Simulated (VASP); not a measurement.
# Ta3Re (Fm-3m) in VASP: notebook, part 2 of 3

VASP 6.6.1. Earlier steps stand in the parts before.

**3. Single point, r2SCAN**

This run uses another cell than the first one, of 17.31 Å³/atom.

File POSCAR:

```
Ta3Re
1.0
    0.0000000000      3.2589581348      3.2589581348
    3.2589581348      0.0000000000      3.2589581348
    3.2589581348      3.2589581348      0.0000000000
Ta Re
3 1
Direct
    0.2500000000      0.2500000000      0.2500000000
    0.7500000000      0.7500000000      0.7500000000
    0.5000000000      0.5000000000      0.5000000000
    0.0000000000      0.0000000000      0.0000000000
```

File INCAR.step1:

```
SYSTEM = Ta3Re
PREC = Accurate
ENCUT = 660
ISMEAR = -1
SIGMA = 0.1
LREAL = .False.
LASPH = .True.
NELM = 120
NBANDS = 28
GGA = PE
ALGO = Normal
EDIFF = 1E-5
LWAVE = .True.
LCHARG = .False.
GGA_COMPAT = .False.
```

File INCAR.step2:

```
SYSTEM = Ta3Re
PREC = Accurate
ENCUT = 660
EDIFF = 1E-6
ISMEAR = -1
SIGMA = 0.1
LREAL = .False.
LASPH = .True.
NELM = 120
ALGO = Normal
ISIF = 2
LWAVE = .False.
LCHARG = .False.
METAGGA = R2SCAN
LMIXTAU = .True.
NBANDS = 28
ISTART = 1
GGA_COMPAT = .False.
```

File KPOINTS:

```
Automatic mesh
0
Gamma
  6 6 6
  0 0 0
```

Potentials or basis: VASP PAW PBE potentials, release 64 (Ta_pv, Re).

On the command line:

```bash
$ cat potpaw_PBE.64/Ta_pv/POTCAR potpaw_PBE.64/Re/POTCAR > POTCAR
$ cp INCAR.step1 INCAR
$ mpirun -np 1 vasp_std > vasp.out
$ cp INCAR.step2 INCAR
$ mpirun -np 1 vasp_std > vasp.out
```

OUTCAR:

```text
SYSTEM = Ta3Re
   PREC = Accurate
   ENCUT = 660
   EDIFF = 1E-6
   ISMEAR = -1
   LREAL = .False.
   LASPH = .True.
   NELM = 120
   ISIF = 2
   METAGGA = R2SCAN
   ISTART = 1

 ion  position               nearest neighbor table
   1  0.250  0.250  0.250-   4 2.82   4 2.82   4 2.82   3 2.82   3 2.82   3 2.82   4 2.82   3 2.82
                             2 3.26   2 3.26   2 3.26   2 3.26   2 3.26   2 3.26
   2  0.750  0.750  0.750-   3 2.82   3 2.82   3 2.82   4 2.82   4 2.82   4 2.82   4 2.82   3 2.82
                             1 3.26   1 3.26   1 3.26   1 3.26   1 3.26   1 3.26
   3  0.500  0.500  0.500-   1 2.82   1 2.82   1 2.82   2 2.82   2 2.82   2 2.82   2 2.82   1 2.82
                             4 3.26   4 3.26   4 3.26   4 3.26   4 3.26   4 3.26
   4  0.000  0.000  0.000-   2 2.82   2 2.82   2 2.82   1 2.82   1 2.82   1 2.82   2 2.82   1 2.82
                             3 3.26   3 3.26   3 3.26   3 3.26   3 3.26   3 3.26

  LATTYP: Found a face centered cubic cell.
 ALAT       =     6.5179162696

  Lattice vectors:

 A1 = (   0.0000000000,   3.2589581348,   3.2589581348)
 A2 = (   3.2589581348,   0.0000000000,   3.2589581348)
 A3 = (   3.2589581348,   3.2589581348,   0.0000000000)

Analysis of symmetry for initial positions (statically):
[... 169 lines left out ...]

 val. band max:        5.7689173469   @ k =   0.1667   0.0000   0.0000
 cond. band min:       5.9074396872   @ k =  -0.3333   0.5000   0.1667
 fundamental gap:      0.1385223403
 Fermi energy:         5.8095946335

 k-point     1 :       0.0000    0.0000    0.0000
  band No.  band energies     occupation
      1     -29.3507      2.00000
      2     -29.3507      2.00000
      3     -29.3507      2.00000
      4     -29.2973      2.00000
      5     -29.2973      2.00000
      6     -29.2973      2.00000
[... 485 lines left out ...]
     27      10.3296      0.00000
     28      10.3961      0.00000

------------------------ aborting loop because EDIFF is reached ----------------------------------------

  FORCE on cell =-STRESS in cart. coord.  units (eV):
  Direction    XX          YY          ZZ          XY          YZ          ZX
  --------------------------------------------------------------------------------------
  -------------------------------------------------------------------------------------
  Total       -2.2089091     -2.2089091     -2.2089091     -0.0000000     -0.0000000      0.0000000
  in kB      -51.1236781    -51.1236781    -51.1236781     -0.0000000     -0.0000000      0.0000000
  external PRESSURE =     -51.1236781 kB  Pullay stress =       0.0000000 kB

 VOLUME and BASIS-vectors are now :
 -----------------------------------------------------------------------------
  energy-cutoff  :      660.00
  volume of cell :       69.23
      direct lattice vectors                 reciprocal lattice vectors
     0.000000000  3.258958135  3.258958135    -0.153423266  0.153423266  0.153423266
     3.258958135  0.000000000  3.258958135     0.153423266 -0.153423266  0.153423266
     3.258958135  3.258958135  0.000000000     0.153423266  0.153423266 -0.153423266

 POSITION                                       TOTAL-FORCE (eV/Angst)
 -----------------------------------------------------------------------------------
      1.62948      1.62948      1.62948        -0.000000     -0.000000     -0.000000
      4.88844      4.88844      4.88844         0.000000      0.000000      0.000000
      3.25896      3.25896      3.25896        -0.000000     -0.000000     -0.000000
      0.00000      0.00000      0.00000        -0.000000     -0.000000     -0.000000
 -----------------------------------------------------------------------------------
    total drift:                               -0.000000     -0.000000      0.000000

  FREE ENERGIE OF THE ION-ELECTRON SYSTEM (eV)
  ---------------------------------------------------
  free  energy   TOTEN  =      -199.2339478432 eV

  energy  without entropy=     -199.1497121357  energy(sigma->0) =     -199.19182999
```

OSZICAR.step1:

```text
N       E                     dE             d eps       ncg     rms          rms(c)
DAV:   1     0.367562450943E+03    0.36756E+03   -0.25217E+04  1412   0.185E+03
DAV:   2    -0.357431385109E+02   -0.40331E+03   -0.39403E+03  1408   0.593E+02
DAV:   3    -0.506300915772E+02   -0.14887E+02   -0.14250E+02  1472   0.104E+02
DAV:   4    -0.510179926680E+02   -0.38790E+00   -0.38447E+00  1448   0.107E+01
DAV:   5    -0.510232113069E+02   -0.52186E-02   -0.51895E-02  1292   0.127E+00    0.352E+01
DAV:   6    -0.494075251163E+02    0.16157E+01   -0.31687E+00  1512   0.286E+01    0.135E+01
DAV:   7    -0.491764696327E+02    0.23106E+00   -0.32184E+00  1496   0.202E+01    0.798E+00
DAV:   8    -0.487949525081E+02    0.38152E+00   -0.12429E+00  1632   0.177E+01    0.182E+00
DAV:   9    -0.487925109915E+02    0.24415E-02   -0.54908E-02  1336   0.154E+00    0.255E-01
DAV:  10    -0.487925160631E+02   -0.50715E-05   -0.15248E-03  1592   0.413E-01    0.113E-01
DAV:  11    -0.487925510293E+02   -0.34966E-04   -0.11343E-04  1320   0.912E-02    0.658E-02
DAV:  12    -0.487925559445E+02   -0.49151E-05   -0.95764E-06   728   0.804E-02
   1 F= -.48792556E+02 E0= -.48750557E+02  d E =-.839980E-01
```

Run time: 3.7 min. Hardware: 1 thread of Intel Xeon Platinum 8375C at 2.90GHz (Ice Lake), shared host; peak memory 0.27 GiB.

Results:

```yaml
Free_energy: -199.2339 eV
Pressure: -5.1 GPa
Band_gap_on_the_k_mesh: zero (bands 20 and 21 overlap by 2.24 eV)
```

Levels at points of the mesh, in eV from the Fermi level:
| k point | band 17 | band 18 | band 19 | band 20 | band 21 | band 22 | band 23 | band 24 |
| --- | --- | --- | --- | --- | --- | --- | --- | --- |
| (0.00, 0.00, 0.00) | -1.74 | -1.74 | 0.20 | 0.20 | 0.20 | 2.77 | 2.77 | 4.94 |
| (0.50, 0.00, 0.00) | -2.13 | -2.13 | -1.72 | -1.27 | -1.27 | 2.96 | 2.96 | 3.63 |
| (0.50, 0.50, 0.00) | -1.11 | 0.34 | 0.34 | 0.98 | 0.98 | 1.41 | 1.41 | 1.73 |

Caveat: the cell stands under tension; the PAW data sets were made with another functional, which shifts forces and pressure a little; spin-orbit coupling is left out, which moves the levels of the heavy elements.

**4. Single point, r2SCAN**

This run uses another cell than the first one, of 17.65 Å³/atom.

File POSCAR:

```
Ta3Re
1.0
    0.0000000000      3.2801207936      3.2801207936
    3.2801207936      0.0000000000      3.2801207936
    3.2801207936      3.2801207936      0.0000000000
Ta Re
3 1
Direct
    0.2500000000      0.2500000000      0.2500000000
    0.7500000000      0.7500000000      0.7500000000
    0.5000000000      0.5000000000      0.5000000000
    0.0000000000      0.0000000000      0.0000000000
```

File INCAR.step1:

```
SYSTEM = Ta3Re
PREC = Accurate ; ENCUT = 660
ISMEAR = -1 ; SIGMA = 0.1
LREAL = .False. ; LASPH = .True.
NELM = 120 ; NBANDS = 28
GGA = PE ; ALGO = Normal
EDIFF = 1E-5 ; LWAVE = .True.
LCHARG = .False. ; GGA_COMPAT = .False.
```

File INCAR.step2:

```
SYSTEM = Ta3Re
PREC = Accurate ; ENCUT = 660
EDIFF = 1E-6 ; ISMEAR = -1
SIGMA = 0.1 ; LREAL = .False.
LASPH = .True. ; NELM = 120
ALGO = Normal ; ISIF = 2
LWAVE = .False. ; LCHARG = .False.
METAGGA = R2SCAN ; LMIXTAU = .True.
NBANDS = 28 ; ISTART = 1
GGA_COMPAT = .False.
```

KPOINTS is that of step 3.

On the command line:

```bash
$ cat potpaw_PBE.64/Ta_pv/POTCAR potpaw_PBE.64/Re/POTCAR > POTCAR
$ cp INCAR.step1 INCAR
$ mpirun -np 1 vasp_std > vasp.out
$ cp INCAR.step2 INCAR
$ mpirun -np 1 vasp_std > vasp.out
```

Wall time 3.2 min (1 thread of Intel Xeon Platinum 8375C at 2.90GHz (Ice Lake), shared host); peak memory 0.28 GiB.

The run converged. Its results:

| Quantity | Value |
| --- | --- |
| Free energy | -199.1723 eV |
| Pressure | -9.4 GPa |
| Band gap on the k mesh | zero (bands 20 and 21 overlap by 2.17 eV) |

Levels at points of the mesh, in eV from the Fermi level:
```
           k point  band 16  band 17  band 18  band 19  band 20  band 21  band 22  band 23  band 24  band 25
(0.00, 0.00, 0.00)    -1.71    -1.71    -1.71     0.21     0.21     0.21     2.71     2.71     4.85     4.85
(0.50, 0.00, 0.00)    -2.13    -2.07    -2.07    -1.67    -1.22    -1.22     2.89     2.89     3.56     3.56
(0.50, 0.50, 0.00)    -1.88    -1.04     0.34     0.34     0.95     0.95     1.35     1.35     1.70     2.44
```

Caveat: the cell stands under tension; the PAW data sets were made with another functional, which shifts forces and pressure a little; spin-orbit coupling is left out, which moves the levels of the heavy elements.

[end of part 2 of 3]
